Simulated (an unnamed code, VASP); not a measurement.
**Cross-check of Cr2O3 (Eskolaite) between VASP and the unnamed code**

Aim: how closely do two programs agree when they are given the same cell, functional and k mesh? The cell is taken from a series of runs on this material, whose earlier steps may have relaxed, scaled, displaced or heated it; both programs get it as it stands.

Calculated with the unnamed code; plane waves, with VASP 6.6.1 beside it; single point at PBE.

In doubt: warnings of the run leave room for a lower electronic state, so energies may not be the lowest and differences between runs may mislead.

### 1. Starting point

The structure is trigonal, space group R-3c (No. 167). The conventional cell has a = 4.957 Å, b = 4.957 Å, c = 13.592 Å, α = 90.00°, β = 90.00°, γ = 120.00°. Nearest to Cr lie 6 O at 1.96 to 2.01 Å. Nearest to O lie 4 Cr at 1.96 to 2.01 Å. Farther neighbours and most contacts between anions are not listed.

### 2. The unnamed code: single point, PBE

The unnamed code runs on its default PAW (the set named soft_2) files.

With cell and atoms fixed, the geometry can't cause a difference; cores, projectors, grids and the points listed under the comparison can.

File input.yaml:

```yaml
crystal:
  lattice:
    - [2.4785, 1.4309626422, 4.5307666667]
    - [-2.4785, 1.4309626422, 4.5307666667]
    - [0.0, -2.8619252844, 4.5307666667]
  atoms:
    - { symbol: Cr, position: [0.34748, 0.34748, 0.34748], spin: 3.0 }
    - { symbol: Cr, position: [0.15252, 0.15252, 0.15252], spin: 3.0 }
    - { symbol: Cr, position: [0.65252, 0.65252, 0.65252], spin: 3.0 }
    - { symbol: Cr, position: [0.84748, 0.84748, 0.84748], spin: 3.0 }
    - { symbol: O, position: [0.5558, 0.25, 0.9442] }
    - { symbol: O, position: [0.25, 0.9442, 0.5558] }
    - { symbol: O, position: [0.9442, 0.5558, 0.25] }
    - { symbol: O, position: [0.4442, 0.75, 0.0558] }
    - { symbol: O, position: [0.75, 0.0558, 0.4442] }
    - { symbol: O, position: [0.0558, 0.4442, 0.75] }
magnetization:
  spin_polarized: true
kpoints:
  mp_grid: { grid: [6, 6, 6] }
scf:
  occupations: { method: fermi_dirac, width: 0.05 }
hamiltonian:
  xc: pbe
  pseudopotentials: { kind: paw }
output:
  optics:
    e_range: [0, 14]
    de: 0.05
    sigma: 0.15
    nscf_kmesh: { grid: [6, 6, 6] }
    bands: { spectra_wanted_up_to: 14 }
```

Run with:

```sh
dft run input.yaml --threads 4 --pin off --max-ram 8192MiB --backend cpu --events-out ev --progress --plain --runs-dir out
```

Numbers of over 12 decimals in the logs are rounded to 6 here.

The program printed:

```text
Engine: dft, x86_64-unknown-linux-gnu
Pseudopotentials: kind: paw
Pseudopotential: Cr, paw, valence charge 14, recommended cutoff 420 eV (normal), Cr.paw
Pseudopotential: O, paw, valence charge 6, recommended cutoff 420 eV (normal), O.paw
Functional definition: PBE
  parameter kappa = 0.804
  parameter beta = 0.066725
  exchange = pbe_x(kappa = kappa, mu = beta*pi^2/3)
  correlation = pbe_c(beta = beta)
Crystal: 10 atoms, lattice volume = 96.414 Å³
Basis set: ecut = 420 eV, 1857 PW (Γ)
Bands: 63, of which v1, the nominal top of the filled ones, is band 46 counted from 1 (45 counted from 0)
Symmetry: 12 space group operations
Space group: R-3c (ITA 167), of the structure as read, at distance tolerance 4.6e-5 Å
Magnetic group: BNS 167.103 (UNI 1333), of the structure as read, at distance tolerance 4.6e-5 Å
k-points: 32 of 216
Non-local potential: Cr, projectors of the file, l = 0: 3, l = 1: 2, l = 2: 3, l = 3: 1
Non-local potential: O, projectors of the file, l = 0: 2, l = 1: 2, l = 2: 1
PAW form: soft (Blöchl's): semilocal exchange-correlation on the pseudo side does not see the compensation charge
PAW one-centre angular grid: Cr, 590 points (default); XC on 64 Gauss nodes
PAW one-centre angular grid: O, 110 points (default); XC on 64 Gauss nodes
Initial density: superposition of atomic densities (chi_scale 0.1, normalization cell, long waves kept (reshape's long-wave potential 0.01 eV rms))
Starting moments: Σ|m| = 12 μB on 4 of 10 sites
Initial wavefunctions: pseudopotential atomic-orbital guess
Functional: x = pbe(κ = 0.804, μ = 0.219515), c = pbe(β = 0.066725)
iter 1 solved again at ethr=1.75e-3 eV; its pass at ethr=3.10e-3 eV (dr2=1.61e0 eV) is discarded
SCF iter   1: F=—  HF=-16920.334772 eV  |F-HF|=—  |Δ(HF+E_count)|=         —  Δρ=5.57e-2 (↑5.57e-2 ↓4.41e-2)  dr2=1.61e0  dr2_m=1.54e0  M=11.989 μB ∫|m|=12.197 μB  β_m=0.30  ethr=1.75e-3  ⟨swp⟩=1.0  Hψ=17699  notcnv=0
Mixer restart at iter 1: flushing history
preconditioner: auto → Resta (q_TF=auto, 2.707 Å⁻¹)  ε∞=8.3  [insulator: Δε(μ)=0.232 eV  Ē_g=10.851 eV  σ=0.050 eV  W_gap=0.81  n_scr=26 (ndim 8)  ℏωp=29.3 eV  f_vac=0.000  D(μ)=0.20/eV (n_scr^D=0)  ε∞_Penn≈8.3]
spin=Collinear: Resta preconditioning applied to the charge; magnetization (m = ρ↑ − ρ↓) channel mixes plain (no charge-response kernel on spin).
SCF iter   2: F=—  HF=-16920.033393 eV  |F-HF|=—  |Δ(HF+E_count)|=   3.01e-1  Δρ=4.16e-2 (↑4.16e-2 ↓3.18e-2)  dr2=7.97e-1  dr2_m=8.33e-1  M=11.996 μB ∫|m|=12.199 μB  β_m=0.65  ethr=1.75e-3  ⟨swp⟩=2.0  Hψ=5086  notcnv=0
SCF iter   3: F=—  HF=-16919.940719 eV  |F-HF|=—  |Δ(HF+E_count)|=   9.27e-2  Δρ=6.12e-3 (↑6.12e-3 ↓4.05e-3)  dr2=8.98e-2  dr2_m=3.01e-3  M=12.000 μB ∫|m|=12.156 μB  β_m=0.61  ethr=8.67e-4  ⟨swp⟩=2.1  Hψ=8305  notcnv=0  defer=87
SCF iter   4: F=—  HF=-16919.938814 eV  |F-HF|=—  |Δ(HF+E_count)|=   1.90e-3  Δρ=2.34e-3 (↑1.79e-3 ↓2.34e-3)  dr2=1.14e-2  dr2_m=7.40e-4  M=12.000 μB ∫|m|=12.155 μB  β_m=0.80  ethr=9.76e-5  ⟨swp⟩=2.5  Hψ=7015  notcnv=0  defer=87
SCF iter   5: F=—  HF=-16919.944041 eV  |F-HF|=—  |Δ(HF+E_count)|=   5.23e-3  Δρ=6.03e-4 (↑6.03e-4 ↓5.51e-4)  dr2=1.50e-3  dr2_m=5.52e-5  M=12.000 μB ∫|m|=12.144 μB  β_m=0.90  ethr=1.24e-5  ⟨swp⟩=2.0  Hψ=6550  notcnv=0  defer=87
SCF iter   6: F=—  HF=-16919.944971 eV  |F-HF|=—  |Δ(HF+E_count)|=   9.30e-4  Δρ=2.17e-4 (↑2.17e-4 ↓1.74e-4)  dr2=2.23e-4  dr2_m=2.80e-6  M=12.000 μB ∫|m|=12.142 μB  β_m=0.92  ethr=1.63e-6  ⟨swp⟩=2.5  Hψ=6996  notcnv=0  defer=87
SCF iter   7: F=—  HF=-16919.945065 eV  |F-HF|=—  |Δ(HF+E_count)|=   9.38e-5  Δρ=1.22e-4 (↑1.22e-4 ↓6.74e-5)  dr2=2.48e-5  dr2_m=1.27e-6  M=12.000 μB ∫|m|=12.141 μB  β_m=0.96  ethr=2.43e-7  ⟨swp⟩=2.5  Hψ=6627  notcnv=0  defer=87
SCF iter   8: F=—  HF=-16919.945080 eV  |F-HF|=—  |Δ(HF+E_count)|=   1.47e-5  Δρ=4.56e-5 (↑3.19e-5 ↓4.56e-5)  dr2=4.79e-6  dr2_m=6.91e-8  M=12.000 μB ∫|m|=12.142 μB  β_m=0.98  ethr=2.69e-8  ⟨swp⟩=2.5  Hψ=6636  notcnv=0  defer=87
SCF iter   9: F=—  HF=-16919.945082 eV  |F-HF|=—  |Δ(HF+E_count)|=   1.86e-6  Δρ=1.67e-5 (↑1.67e-5 ↓9.98e-6)  dr2=5.79e-7  dr2_m=1.51e-8  M=12.000 μB ∫|m|=12.142 μB  β_m=0.99  ethr=5.21e-9  ⟨swp⟩=2.0  Hψ=5683  notcnv=0  defer=87
SCF iter  10: F=—  HF=-16919.945082 eV  |F-HF|=—  |Δ(HF+E_count)|=   1.62e-7  Δρ=2.77e-6 (↑2.77e-6 ↓2.73e-6)  dr2=2.33e-8  dr2_m=1.57e-10  M=12.000 μB ∫|m|=12.142 μB  β_m=0.98  ethr=6.30e-10  ⟨swp⟩=2.0  Hψ=5439  notcnv=0  defer=87
SCF iter  11: F=—  HF=-16919.945082 eV  |F-HF|=—  |Δ(HF+E_count)|=   1.07e-8  Δρ=9.43e-7 (↑9.43e-7 ↓6.64e-7)  dr2=1.92e-9  dr2_m=4.85e-11  M=12.000 μB ∫|m|=12.142 μB  β_m=0.91  ethr=2.53e-11  ⟨swp⟩=2.0  Hψ=6433  notcnv=0  defer=87
SCF iter  12: F=—  HF=-16919.945082 eV  |F-HF|=—  |Δ(HF+E_count)|=  1.64e-10  Δρ=3.09e-7 (↑3.09e-7 ↓1.68e-7)  dr2=1.80e-10  dr2_m=9.47e-12  M=12.000 μB ∫|m|=12.142 μB  β_m=0.96  ethr=2.08e-12  ⟨swp⟩=2.0  Hψ=5449  notcnv=0  defer=87
SCF iter  13: F=—  HF=-16919.945082 eV  |F-HF|=—  |Δ(HF+E_count)|=  4.73e-11  Δρ=2.99e-8 (↑2.99e-8 ↓1.74e-8)  dr2=1.49e-12  dr2_m=1.49e-13  M=12.000 μB ∫|m|=12.142 μB  β_m=0.97  ethr=1.00e-12  ⟨swp⟩=1.0  Hψ=4032  notcnv=0  defer=87
SCF iter  14: F=-16919.945082 eV  HF=-16919.945082 eV  |F-HF|=0.00e0  |Δ(HF+E_count)|=  3.64e-12  Δρ=1.70e-8 (↑1.70e-8 ↓1.28e-8)  dr2=7.04e-13  dr2_m=7.50e-15  M=12.000 μB ∫|m|=12.142 μB  ethr=1.00e-12  ⟨swp⟩=4.5  Hψ=9446  notcnv=0
SCF 1 converged in 14 iterations: F = -16919.945082 eV  dr2 = 7.04e-13
  greatest PAW one-centre occupation: 1.000 electrons in one spin orbital (limit 2), on the Cr atom at site 3 (counted from 0), in its partial waves of l = 0
WARN: an SCF from antiferromagnetic starting moments (3.00, -3.00, -3.00, 3.00, 0.00, 0.00, 0.00, 0.00, 0.00, 0.00 Bohr magnetons, atom by atom) was not made, by what the run has read of turns of its moments that order reads lower: the deck asks for what bars it, or types moments that do (magnetization.spin_polarized, in the input reference, names some of the keys), or the run goes by scf.lower_state_search: light, the default, which as a rule tries one only behind a close that has lost an order of both signs, or on which an open d or half-filled 4f shell of a PAW file has lost a moment that was set nearer to Hund's than to what is left; [rest of the remark cut]
NSCF: frozen V_eff on 32 k-points
output.optics: what the bands over the 95 summed would add to eps1, eps2 and the energy-loss function is held between a lower and an upper bound (7 Lanczos steps). eps1, eps2 and their loss function (loss_summed_bands) are given on every row as the summed bands alone make them. Along an axis, on a row where the two bounds hold the loss function to about 1 % of the greater of itself and 0.5 % of |1/eps|, its cell (loss_completed) is given, with the completed eps1 and eps2 that it is formed of (a cell that is left empty reads nan in the table and null in the record). The two bounds hold it so along every axis on all 281 rows up to 14.000 eV. [rest of the remark cut]
SCF converged after 14 iterations
Magnetization: 11.9997 μB (51.9998 up, 40.0002 down)
Absolute magnetization: 12.1495 μB (∫|ρ↑−ρ↓|, with the PAW one-centre terms)
Spin contamination: 0.0705 ħ² per cell (⟨S²⟩ above its minimum at these occupations)
Per-site moments (μB) at R_I (Å): [(2.411197, 0.810299), (2.411197, 0.810299), (2.411197, 0.810299), (2.411197, 0.810299), (0.015402, 0.810299), (0.015402, 0.810299), (0.015402, 0.810299), (0.015402, 0.810299), (0.015402, 0.810299), (0.015402, 0.810299)]
Free energy (F): -16919.945082 eV
Harris-Foulkes:  -16919.945082 eV  (|F-HF|=0.00e0)
Internal energy: -16919.944938 eV  (E = F + TS)
E sigma→0 (E₀):  -16919.945010 eV
Entropy (-TS):   -0.000144 eV (-0.014 meV/atom)
Fermi energy:    13.300492 eV
--- Per-component energies (eV) ---
  E_band       = -854.252275
  E_kinetic    = 2417.488016
  E_local      = -7891.350864  (includes V_loc(G=0)·N_el)
  E_nonlocal   = 614.136787
  E_hartree    = 3226.042081
  E_xc         = -997.615796
  E_vxc        = -1272.556350  (∫ρ·V_xc dr)
  E_paw        = -5733.926310  (= ΣΔE_a)
  E_vpaw       = -1174.070423  (= ΣTr[D̂ρ^β])
  E_aug_tail   = 0.016445  (compensation charges beyond the density's cutoff)
  E_ewald      = -8554.735299
  E_smearing   = -0.000144  (= −TS)
  E_closure    = -0.000000  (closes the sum)
  Σ components = -16919.945082   (vs F -16919.945082, Δ=0.00e0)
--- Band table (eV; the first three rows and the last of 64) ---
  k-point 0 ↑: bands = [... 42 lower, 11.2510, 11.6785, 11.6785, 11.8062, 11.8523, 11.8523, 12.5862, 12.6998, ... 13 higher]
  k-point 1 ↑: bands = [... 42 lower, 11.4775, 11.6715, 11.7465, 11.8894, 11.9550, 11.9616, 12.5611, 12.5961, ... 13 higher]
  k-point 2 ↑: bands = [... 42 lower, 11.7951, 11.8453, 11.9406, 12.0210, 12.1684, 12.1846, 12.3621, 12.4079, ... 13 higher]
  k-point 31 ↓: bands = [... 42 lower, 14.7777, 14.7777, 14.9462, 14.9462, 15.0056, 15.0056, 15.0056, 15.0056, ... 13 higher]
```

Run time: 4.3 min. Hardware: 4 threads of Intel Xeon at 2.50GHz (Skylake/Cascade Lake), shared host; peak memory 2.9 GiB.

[end of part 1 of 2]

[Lines on the potential files, build, host, timing and source positions are cut from VASP's logs without a mark.]

[Logs are printed without paths, hosts, clocks, repeated set-up lines and the standing remarks that a program may print on its own settings, such as how far it seeks lower states.]

[Hosts, paths, dates, database ids (printed as entryN), source tags and the programs' standing remarks are cut or masked in the printed files.]
